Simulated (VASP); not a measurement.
# Self-consistent run: electronic threshold (eV) in 6 materials

VASP 6.6.1, self-consistent run with PBEsol. Wanted: energy within 2 meV/atom; forces within 0.01 eV/Å.

For each material the setting was tightened step by step while the others stayed fixed. A value counts as enough if it and every tighter one keep the quantity within half of the tolerance of the tightest run.

In 4 of the 6 materials the forces asks for a tighter value than the energy, in 1 it is the other way round, and in 1 both need the same.

| Material | Energy: electronic threshold (eV) | Forces: electronic threshold (eV) |
|---|---|---|
| H₂Te (molecule in box) | 0.0001 | ≤ 0.001 |
| GeH₄ (molecule in box) | 0.0001 | 0.0001 |
| Pd₅B (P1) | ≤ 0.001 | 0.0001 |
| RuAl (P1) | ≤ 0.001 | 1e-5 |
| Ga (P1) | ≤ 0.001 | 0.0001 |
| TiPd₂ (P1) | ≤ 0.001 | 0.0001 |

A ≤ means that even the loosest run tried was enough; a > means that the value before the tightest run was still off, so the need isn't settled.

Space groups are those of the cells as run; some cells were distorted on purpose.

Run times: 6 timed runs behind this (PBEsol relaxation; inputs of 3 to 24 atoms) took 9.5 to 29 min of wall time each (median 22 min), on 1 to 8 MPI ranks of various AMD EPYC and Intel Xeon processors. Launch command of the longest: `mpirun -np 8 vasp_std > vasp.out`. The hosts were shared, so the times are rough.
